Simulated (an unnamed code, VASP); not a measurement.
# Cross-check of Sn4Pd between VASP and the unnamed code, part 3 of 3

Wanted: the spread between two codes on one cell, functional and k mesh.  The cell comes out of the VASP series on this material, whose earlier steps may have relaxed, scaled or displaced it; both programs get it as it stands.

VASP 6.6.1 and the unnamed code.

So far. Step 3 (unnamed code: single point, PBE with D3(BJ)): The run ends at a pressure of 0.04 GPa, with forces up to 0.040 eV/Å.

## 5. VASP: band structure, PBE with D3(BJ), spin-orbit coupling (continued)

Level of this step: PBE with D3(BJ), spin-orbit coupling; plane waves and PAW (Sn_d, Pd) (VASP).

Numbers of over 12 decimals in the logs are rounded to 6 here.

From OUTCAR (step 5):

```text
 Edisp (eV)   -4.36969

  Total       0.54039    -0.30531    -0.09065     0.00000     0.00000     0.00000
  in kB       3.64765    -2.06084    -0.61187     0.00000     0.00000     0.00000
  external pressure =        0.32 kB  Pullay stress =        0.00 kB

 POSITION                                       TOTAL-FORCE (eV/Angst)
 -----------------------------------------------------------------------------------
      1.10011      1.48240      5.25968        -0.023714     -0.048693     -0.038917
      5.37552      1.48240      1.07547         0.023714     -0.048693      0.038917
      4.33793      1.48240      4.24304        -0.023714     -0.048693      0.038917
      2.13770      1.48240      2.09211         0.023714     -0.048693     -0.038917
      2.13770     -1.48240      4.24304         0.023714      0.048693      0.038917
      4.33793     -1.48240      2.09211        -0.023714      0.048693     -0.038917
      5.37552     -1.48240      5.25968         0.023714      0.048693     -0.038917
      1.10011     -1.48240      1.07547        -0.023714      0.048693      0.038917
      3.23782      0.00000      0.00000        -0.000000      0.000000      0.000000
      0.00000      0.00000      3.16757        -0.000000      0.000000      0.000000
 -----------------------------------------------------------------------------------
    total drift:                                0.000000      0.000000      0.000000

  FREE ENERGIE OF THE ION-ELECTRON SYSTEM (eV)
  ---------------------------------------------------
  free  energy   TOTEN  =       -48.2469392523 eV

  energy  without entropy=      -48.2423752445  energy(sigma->0) =      -48.24541792

 magnetization (x)
# of ion       s       p       d       tot
------------------------------------------
    1       -0.000  -0.000   0.000  -0.000
    2        0.000   0.000  -0.000   0.000
    3        0.000   0.000  -0.000   0.000
    4       -0.000  -0.000   0.000  -0.000
    5       -0.000  -0.000   0.000  -0.000
    6        0.000   0.000  -0.000   0.000
    7        0.000   0.000  -0.000   0.000
    8       -0.000  -0.000   0.000  -0.000
    9        0.000   0.000   0.000   0.000
   10        0.000   0.000   0.000   0.000
--------------------------------------------------
tot          0.000  -0.000   0.000   0.000

 magnetization (y)
# of ion       s       p       d       tot
------------------------------------------
    1       -0.000   0.000  -0.000  -0.000
    2       -0.000   0.000  -0.000  -0.000
    3        0.000  -0.000   0.000   0.000
    4        0.000  -0.000   0.000   0.000
    5       -0.000   0.000  -0.000  -0.000
    6       -0.000   0.000  -0.000  -0.000
    7        0.000  -0.000   0.000   0.000
    8        0.000  -0.000   0.000   0.000
    9        0.000   0.000   0.000   0.000
   10        0.000   0.000   0.000   0.000
--------------------------------------------------
tot         -0.000  -0.000   0.000  -0.000

 magnetization (z)
# of ion       s       p       d       tot
------------------------------------------
    1       -0.000   0.000  -0.000  -0.000
    2        0.000  -0.000   0.000   0.000
    3       -0.000   0.000  -0.000  -0.000
    4        0.000  -0.000   0.000   0.000
    5       -0.000   0.000  -0.000  -0.000
    6        0.000  -0.000   0.000   0.000
    7       -0.000   0.000  -0.000  -0.000
    8        0.000  -0.000   0.000   0.000
    9        0.000   0.000   0.000   0.000
   10        0.000   0.000   0.000   0.000
--------------------------------------------------
tot          0.000  -0.000   0.000  -0.000

[... 1 part as in an earlier step ...]

[... 2 further parts left out ...]
[key lines of the parts left out:]
E-fermi :   8.8488
```

The run ends at a pressure of 0.03 GPa, with forces up to 0.067 eV/Å.

## 6. The unnamed code: band structure, PBE with D3(BJ), spin-orbit coupling

The same cell, functional, mesh and smearing now go to the unnamed code, which takes its cutoff from its data sets.

The cell comes out of the VASP series on this material, whose earlier steps may have relaxed, scaled or displaced it; both programs get it as it stands.

Input file input.yaml:

```yaml
crystal:
  lattice:
    - [3.23781762, -5.78584988, 0.0]
    - [3.23781762, 5.78584988, 0.0]
    - [0.0, 0.0, 6.33514118]
  atoms:
    - { symbol: Sn, position: [0.041779275, 0.29799061, 0.830238114] }
    - { symbol: Sn, position: [0.70200939, 0.958220725, 0.169761886] }
    - { symbol: Sn, position: [0.541779275, 0.79799061, 0.669761886] }
    - { symbol: Sn, position: [0.20200939, 0.458220725, 0.330238114] }
    - { symbol: Sn, position: [0.458220725, 0.20200939, 0.669761886] }
    - { symbol: Sn, position: [0.79799061, 0.541779275, 0.330238114] }
    - { symbol: Sn, position: [0.958220725, 0.70200939, 0.830238114] }
    - { symbol: Sn, position: [0.29799061, 0.041779275, 0.169761886] }
    - { symbol: Pd, position: [0.5, 0.5, 0.0] }
    - { symbol: Pd, position: [0.0, 0.0, 0.5] }
hamiltonian:
  xc: pbe
  pseudopotentials: { kind: paw_fr }
  dispersion: d3bj
magnetization:
  noncollinear: true
  spin_orbit: true
kpoints:
  mp_grid: { grid: [3, 3, 3] }
  band_path:
    path:
      - [0.0, 0.0, 0.0]
      - [0.11938, 0.11938, 0.0]
      - [0.2686, 0.2686, 0.0]
      - [0.2686, 0.35951, 0.0]
      - [0.11938, 0.43756, 0.0]
      - [0.0, 0.5, 0.0]
      - [0.0, 0.5, 0.22727]
      - [0.0, 0.5, 0.45455]
      - [0.08953, 0.45317, 0.5]
      - [0.23876, 0.37512, 0.5]
      - [0.29845, 0.29845, 0.5]
      - [0.14922, 0.14922, 0.5]
      - [0.0, 0.0, 0.5]
      - [0.0, 0.0, 0.31818]
      - [0.0, 0.0, 0.09091]
      - [-0.04545, 0.04545, 0.0]
      - [-0.27273, 0.27273, 0.0]
      - [-0.5, 0.5, 0.0]
      - [-0.43756, 0.56244, 0.0]
      - [-0.35951, 0.64049, 0.0]
      - [-0.32829, 0.67171, 0.09091]
      - [-0.32829, 0.67171, 0.31818]
      - [-0.32829, 0.67171, 0.5]
      - [-0.40634, 0.59366, 0.5]
      - [-0.48439, 0.51561, 0.5]
      - [-0.5, 0.5, 0.36364]
      - [-0.5, 0.5, 0.13636]
      - [-0.04545, 0.04545, 0.5]
      - [-0.27273, 0.27273, 0.5]
      - [-0.5, 0.5, 0.5]
    npoints: 1
scf:
  occupations: { method: methfessel_paxton, width: 0.2 }
  n_extra_bands: 22
output:
  forces: true
  stress: true
  eigenvalues: true
  write_density: true
  write_potential: true
  elf: true
  volumetric_format: npy
```

Launch:

```bash
$ dft run input.yaml --threads 4 --pin off --max-ram 9216MiB --backend cpu --events-out ev --progress --plain --runs-dir out
```

The log of the run:

```text
[...]
non-collinear run that drives no moment, with spin-orbit: no starting moment large enough to seed its density (crystal.atoms[].spin), no starting occupations that ask for one, no magnetisation constraint and no magnetic field, so the semilocal B_xc is pinned to zero
Crystal: 10 atoms, lattice volume = 237.359 Å³
[...]
k-point 1: bands = [... 144 lower, 10.5293, 10.5293, 13.1003, 13.1003, 13.6394, 13.6394, 13.9012, 13.9012, ... 18 higher]
  k-point 2: bands = [... 144 lower, 11.7342, 11.7342, 12.5166, 12.5166, 12.5358, 12.5358, 13.1159, 13.1159, ... 18 higher]
  k-point 7: bands = [... 144 lower, 11.8218, 11.8218, 12.5811, 12.5811, 12.6622, 12.6622, 13.1471, 13.1471, ... 18 higher]
[key lines of the parts left out:]
SCF converged after 12 iterations
Magnetization: |M| = 0.0000 μB,  M = (+0.0000, +0.0000, +0.0000) μB
Free energy (F): -62167.251285 eV
Fermi energy:    12.625183 eV
P = ⅓ Tr σ = 0.1012 GPa (1.012 kbar)
```

The job ended after 2.7 min (4 threads of Arm Neoverse V1, shared host; peak memory 3.2 GiB).

## 7. Side by side

What differs besides the data sets and the points named for the pairs above, as far as they apply: spin-orbit coupling enters by fully relativistic files in the unnamed code and inside the spheres in VASP; the data sets hold 148 valence electrons in the unnamed code (fully relativistic PAW (standard-fr) files) and 132 in VASP. Total energies have different zeros and are not compared.

The two programs side by side:

```
      quantity  unnamed  VASP  difference
pressure (GPa)    0.10  0.03       +0.07
```

Forces (eV/Å; atoms numbered as in POSCAR):

```
atom         unnamed x, y, z            VASP x, y, z
 Sn1  -0.023, -0.052, -0.039  -0.024, -0.049, -0.039
 Sn2    0.023, -0.052, 0.039    0.024, -0.049, 0.039
 Sn3   -0.023, -0.052, 0.039   -0.024, -0.049, 0.039
 Sn4   0.023, -0.052, -0.039   0.024, -0.049, -0.039
 Sn5     0.023, 0.052, 0.039     0.024, 0.049, 0.039
 Sn6   -0.023, 0.052, -0.039   -0.024, 0.049, -0.039
 Sn7    0.023, 0.052, -0.039    0.024, 0.049, -0.039
 Sn8    -0.023, 0.052, 0.039    -0.024, 0.049, 0.039
 Pd9     0.000, 0.000, 0.000     0.000, 0.000, 0.000
Pd10     0.000, 0.000, 0.000     0.000, 0.000, 0.000
```

The forces differ by 1.5 meV/Å r.m.s., which is 4.5 % of the r.m.s. force of 0.03 eV/Å (both taken over all components). Levels from 3 eV below to 2 eV above the Fermi level differ by 2 meV r.m.s. and 7 meV at most; each VASP level is matched to the nearest of the unnamed code, which flatters the figure a little. The unnamed code's pressure holds a Pulay correction of 0.05 GPa; VASP's holds none.

## 8. Results

```json
{"difference in pressure (single point, PBE with D3(BJ))": "0.12 GPa", "r.m.s. difference of levels near the Fermi level (band structure, PBE with D3(BJ), spin-orbit coupling)": "1.8 meV"}
```

The difference in pressure is 0.12 GPa (single point, PBE with D3(BJ)), within the 1 GPa picked in this series as the mark of a large difference. Differences of this kind measure data sets and numerical settings, not the functional's error against experiment.

[Lines on the potential files, build, host, timing and source positions are cut from VASP's logs without a mark.]

[Logs are printed without paths, hosts, clocks, repeated set-up lines and the standing remarks that a program may print on its own settings, such as how far it seeks lower states.]

[Hosts, paths, dates, database ids (printed as entryN), source tags and the programs' standing remarks are cut or masked in the printed files.]
